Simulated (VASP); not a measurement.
# CaI (Amm2) in VASP: a series of runs

One crystal, CaI, is run at these levels: PBEsol; tasks: single point.

Program: VASP 6.6.1. These are calculated values, not measurements. Logs are shortened: lines on timing, memory, paths and dates and some standing lists are left out, and cuts for length are marked.

## 1. The cell of the first run

The structure is orthorhombic, space group Amm2 (No. 38). Conventional cell: a = 4.576 Å, b = 4.147 Å, c = 7.183 Å, α = 90.00°, β = 90.00°, γ = 90.00°. Ca (site symmetry mm2) has 6 I at 3.30 to 3.34 Å as nearest neighbours. I (site symmetry mm2) is surrounded by 6 Ca at 3.30 to 3.34 Å.

The cell comes from a database or a generator and needn't be the stable form of this composition.

## 2. Single point, PBEsol (one atom moved)

Input file INCAR:

```
SYSTEM = CaI
PREC = Accurate
ENCUT = 520
EDIFF = 1E-7
ISMEAR = 0
SIGMA = 0.1
LREAL = .False.
LASPH = .True.
NELM = 100
ALGO = Fast
ISIF = 2
LWAVE = .False.
LCHARG = .False.
GGA = PS
NBANDS = 16
```

Input file KPOINTS:

```
regular mesh
0
Gamma
  12 12 8
  0 0 0
```

Input file POSCAR:

```
CaI
1.0
    4.1468204634      0.0000000000      0.0000000000
   -2.0734102317      3.5912518662      0.0000000000
    0.0000000000      0.0000000000      4.5762290000
Ca I
1 1
Direct
    0.0062652247      0.0125304495      0.5000000000
    0.6666666700      0.3333333300      0.0000000000
```

Potentials or basis: VASP PAW PBE potentials, release 64 (Ca_sv, I).

Command:

```console
> cat potpaw_PBE.64/Ca_sv/POTCAR potpaw_PBE.64/I/POTCAR > POTCAR
> mpirun -np 1 vasp_std > vasp.out
```

OUTCAR:

```text
SYSTEM = CaI
   PREC = Accurate
   ENCUT = 520
   EDIFF = 1E-7
   ISMEAR = 0
   LREAL = .False.
   LASPH = .True.
   NELM = 100
   ISIF = 2
   GGA = PS

 ion  position               nearest neighbor table
   1  0.006  0.013  0.500-   2 3.30   2 3.30   2 3.30   2 3.30   2 3.34   2 3.34
   2  0.667  0.333  0.000-   1 3.30   1 3.30   1 3.30   1 3.30   1 3.34   1 3.34

  LATTYP: Found a hexagonal cell.
 ALAT       =     4.1468204634
 C/A-ratio  =     1.1035512727

  Lattice vectors:

 A1 = (   4.1468204634,   0.0000000000,   0.0000000000)
 A2 = (  -2.0734102317,   3.5912518662,   0.0000000000)
 A3 = (   0.0000000000,   0.0000000000,   4.5762290000)

Analysis of symmetry for initial positions (statically):
=====================================================================
 Subroutine PRICEL returns:
 Original cell was already a primitive cell.

 Routine SETGRP: Setting up the symmetry group for a
 hexagonal supercell.

 Subroutine GETGRP returns: Found  4 space group operations
 (whereof  4 operations were pure point group operations)
 out of a pool of 24 trial point group operations.

The static configuration has the point symmetry C_2v.

Analysis of symmetry for dynamics (positions and initial velocities):
=====================================================================
 Subroutine PRICEL returns:
 Original cell was already a primitive cell.

 Routine SETGRP: Setting up the symmetry group for a
 hexagonal supercell.

 Subroutine GETGRP returns: Found  4 space group operations
 (whereof  4 operations were pure point group operations)
 out of a pool of 24 trial point group operations.

The dynamic configuration has the point symmetry C_2v.

 Subroutine INISYM returns: Found  4 space group operations
 (whereof  4 operations are pure point group operations),
 and found     1 'primitive' translations

----------------------------------------------------------------------------------------

                                     Primitive cell

  volume of cell :      68.1505

  direct lattice vectors                    reciprocal lattice vectors
     4.146820463  0.000000000  0.000000000     0.241148612  0.139227216  0.000000000
    -2.073410232  3.591251866  0.000000000     0.000000000  0.278454432  0.000000000
     0.000000000  0.000000000  4.576229000     0.000000000  0.000000000  0.218520533

  length of vectors
     4.146820463  4.146820463  4.576229000     0.278454432  0.278454432  0.218520533

  position of ions in fractional coordinates (direct lattice)
[... 81 lines left out ...]
   EDIFFG = 0.1E-05   stopping-criterion for IOM
   NSW    =      0    number of steps for IOM
   IBRION =     -1    ionic relax: 0-MD 1-quasi-New 2-CG
   NFREE  =      0    steps in history (QN), initial steepest desc. (CG)
   ISIF   =      2    stress and relaxation
   ISYM   =      2    0-nonsym 1-usesym 2-fastsym
   POTIM  = 0.5000    time-step for ionic-motion
   TEBEG  =    0.0;   TEEND  =   0.0 temperature during run
   PSTRESS=    0.0 pullay stress
   NELECT =      17.0000    total number of electrons
   NUPDOWN=      -1.0000    fix difference up-down
   EMIN   =  10.00;   EMAX   =-10.00  energy-range for DOS
   EFERMI =   0.00;   METHOD = LEGACY
   ISMEAR =     0;   SIGMA  =   0.10  broadening in eV -4-tet -1-fermi 0-gaus
   EFERMI_NEDOS =   21; number of points for ismear=-14 and -15
   IALGO  =     68    algorithm
   IMIX   =      4    mixing-type and parameters
     AMIX     =   0.40;   BMIX     =  1.00
     AMIX_MAG =   1.60;   BMIX_MAG =  1.00
  volume/ion in A,a.u.               =      34.08       229.95
  Fermi-wavevector in a.u.,A,eV,Ry     =   1.030548  1.947453 14.449782  1.062029
  Thomas-Fermi vector in A             =   2.164652
   LORBIT       =      0    0 simple, 1 ext, 2 COOP (PROOUT), +10 PAW based schemes
   GGA     = PS    functional components
   LHFCALC =     F    Hartree Fock is set to
   AEXX    =    0.0000 exact exchange contribution
   IVDW    =     0    specifies the selected vdW correction
   LEPSILON=     F    determine dielectric tensor
   LRPA    =     F    only Hartree local field effects (RPA)
 non-spin polarized calculation
 RMM-DIIS sequential band-by-band and
 Gauss-broadening in eV      SIGMA  =   0.10
  energy-cutoff  :      520.00
  volume of cell :       68.15
 maximum number of plane-waves:      1871
   NGX = 15   NGY = 15   NGZ = 17

 number of electron      17.0000002 magnetization

 Free energy of the ion-electron system (eV)
  ---------------------------------------------------
  ext. energy  EPLUGINS =         0.00000000
  ---------------------------------------------------
  free energy    TOTEN  =        -5.94251986 eV

  energy without entropy =       -5.92799049  energy(sigma->0) =       -5.93525517

 E-fermi :   5.4745     XC(G=0):  -8.8360

 val. band max:        5.4738971358   @ k =  -0.4167   0.3333   0.2500
 cond. band min:       5.4761034891   @ k =  -0.3333   0.2500   0.3750
 fundamental gap:      0.0022063533
 Fermi energy:         5.4744695900

 k-point     1 :       0.0000    0.0000    0.0000
  band No.  band energies     occupation
      1     -36.7474      2.00000
      2     -17.8924      2.00000
      3     -17.7919      2.00000
      4     -17.7912      2.00000
      5      -9.6789      2.00000
      6       0.6644      2.00000
[... 433 lines left out ...]
      3     -17.8530      2.00000
      4     -17.8077      2.00000
      5      -9.2460      2.00000
      6      -0.6202      2.00000
[... 8 lines left out ...]
     15      10.0266      0.00000
     16      10.7902      0.00000

 [... further k-points ...]

------------------------ aborting loop because EDIFF is reached ----------------------------------------

  FORCE on cell =-STRESS in cart. coord.  units (eV):
  Direction    XX          YY          ZZ          XY          YZ          ZX
  --------------------------------------------------------------------------------------
  -------------------------------------------------------------------------------------
  Total       -0.7047544     -0.7692756     -0.8740029      0.0000000      0.0000000      0.0000000
  in kB      -16.5683606    -18.0852153    -20.5472932      0.0000000      0.0000000      0.0000000
  external PRESSURE =     -18.4002897 kB  Pullay stress =       0.0000000 kB

 VOLUME and BASIS-vectors are now :
 -----------------------------------------------------------------------------
  energy-cutoff  :      520.00
  volume of cell :       68.15
      direct lattice vectors                 reciprocal lattice vectors
     4.146820463  0.000000000  0.000000000     0.241148612  0.139227216  0.000000000
    -2.073410232  3.591251866  0.000000000     0.000000000  0.278454432  0.000000000
     0.000000000  0.000000000  4.576229000     0.000000000  0.000000000  0.218520533

 POSITION                                       TOTAL-FORCE (eV/Angst)
 -----------------------------------------------------------------------------------
     -0.00000      0.04500      2.28811         0.000000     -0.058126      0.000000
      2.07341      1.19708      0.00000         0.000000      0.058126      0.000000
 -----------------------------------------------------------------------------------
    total drift:                               -0.000010      0.000021      0.000000

  FREE ENERGIE OF THE ION-ELECTRON SYSTEM (eV)
  ---------------------------------------------------
  free  energy   TOTEN  =        -5.9425198554 eV

  energy  without entropy=       -5.9279904884  energy(sigma->0) =       -5.93525517
```

stdout:

```text
POSCAR found type information on POSCAR CaI
 POSCAR found :  2 types and       2 ions
 scaLAPACK will be used
 -----------------------------------------------------------------------------
|                                                                             |
[... 28 lines left out ...]
WARNING in EDDRMM: call to ZHEGV failed, returncode =   6  3      9
 num prob  num prob  num prob  num prob WARNING in EDDRMM: call to ZHEGV failed, returncode =   8  4      7
WARNING in EDDRMM: call to ZHEGV failed, returncode =   8  4     16
 num prob  num prob  num prob  num prob WARNING in EDDRMM: call to ZHEGV failed, returncode =   6  3     12
WARNING in EDDRMM: call to ZHEGV failed, returncode =   8  4     11
 num prob WARNING in EDDRMM: call to ZHEGV failed, returncode =   6  3     11
```

It took 3 min on 1 thread of Intel Xeon Platinum 8488C (Sapphire Rapids), shared host; peak memory 0.37 GiB.

Results:

| Property | Result |
| --- | --- |
| Free energy | -5.9425 eV |
| Pressure | -1.8 GPa |
| Largest force | 0.058 eV/Å |
| Band gap on the k mesh | none (metal or under the smearing width) |

Forces on the atoms (eV/Å):
```
Ca   0.000 -0.058  0.000
I    0.000  0.058  0.000
```

Stress tensor (GPa, compression positive):
```
-1.66  0.00  0.00
 0.00 -1.81  0.00
 0.00  0.00 -2.05
```

Levels at points of the mesh, in eV from the Fermi level:
```
           k point  band 6  band 7  band 8  band 9  band 10  band 11  band 12  band 13
(0.00, 0.00, 0.00)   -4.81   -3.65   -3.63   -1.49     0.54     2.21     2.29     2.41
(0.50, 0.00, 0.00)   -6.42   -4.66   -4.13   -0.16     1.06     1.99     2.19     2.92
(0.00, 0.50, 0.00)   -6.39   -4.63   -4.15   -0.16     1.05     1.96     2.06     2.89
(0.00, 0.00, 0.50)   -6.59   -3.56   -3.49    1.38     1.50     1.51     2.08     2.17
(0.50, 0.00, 0.50)   -5.99   -5.61   -4.26   -0.56     1.61     2.28     3.21     3.42
(0.00, 0.50, 0.50)   -5.99   -5.63   -4.30   -0.55     1.61     2.29     3.19     3.46
```

Caveat: the PAW data sets were made with another functional, which shifts forces and pressure a little; an odd number of electrons without spin polarisation forces a metal; a magnetic or distorted state may lie lower.

## 3. Single point, PBEsol (strained and moved within the space group)

INCAR: that of step 2 with these lines changed.

```diff
@@ -3,3 +3,3 @@
 ENCUT = 520
-EDIFF = 1E-7
+EDIFF = 1E-6
 ISMEAR = 0
@@ -9,3 +9,3 @@
 NELM = 100
-ALGO = Fast
+ALGO = Normal
 ISIF = 2
```

Input file KPOINTS:

```
Automatic mesh
0
Gamma
  12 12 10
  0 0 0
```

Input file POSCAR:

```
CaI
1.0
    3.8815483584      0.0000000000      0.0000000000
   -1.9407741792      3.3615194843      0.0000000000
    0.0000000000      0.0000000000      4.6953482409
Ca I
1 1
Direct
    0.0000000000      0.0000000000      0.5000000000
    0.6666666700      0.3333333300      0.0000000000
```

Potentials or basis: VASP PAW PBE potentials, release 64 (Ca_sv, I).

Command:

```console
> cat potpaw_PBE.64/Ca_sv/POTCAR potpaw_PBE.64/I/POTCAR > POTCAR
> mpirun -np 1 vasp_std > vasp.out
```

It took 82 s on 1 thread of Intel Xeon Platinum 8488C (Sapphire Rapids), shared host; peak memory 0.25 GiB.

It converged, with:

- Free energy: -5.9174 eV
- Pressure: 1.1 GPa
- Band gap on the k mesh: none (metal or under the smearing width)

Stress tensor (GPa, compression positive):
```
 2.60  0.00  0.00
 0.00  2.60  0.00
 0.00  0.00 -1.79
```

Levels at points of the mesh, in eV from the Fermi level:
| k point | band 5 | band 6 | band 7 | band 8 | band 9 | band 10 | band 11 | band 12 | band 13 | band 14 |
| --- | --- | --- | --- | --- | --- | --- | --- | --- | --- | --- |
| (0.00, 0.00, 0.00) | -15.22 | -5.03 | -2.89 | -2.89 | -1.72 | 1.42 | 2.54 | 2.54 | 2.88 | 2.88 |
| (0.50, 0.00, 0.00) | -14.41 | -6.62 | -4.73 | -3.63 | -0.13 | 1.30 | 2.08 | 2.27 | 3.25 | 3.95 |
| (0.00, 0.00, 0.50) | -14.98 | -6.74 | -2.80 | -2.80 | 1.11 | 1.83 | 1.83 | 2.75 | 2.75 | 3.12 |
| (0.50, 0.00, 0.50) | -14.39 | -6.24 | -5.43 | -3.83 | -0.57 | 1.93 | 2.22 | 3.90 | 3.91 | 3.93 |

Caveat: the PAW data sets were made with another functional, which shifts forces and pressure a little; an odd number of electrons without spin polarisation forces a metal; a magnetic or distorted state may lie lower. The run has no spin-orbit coupling, so splittings on I are missing.
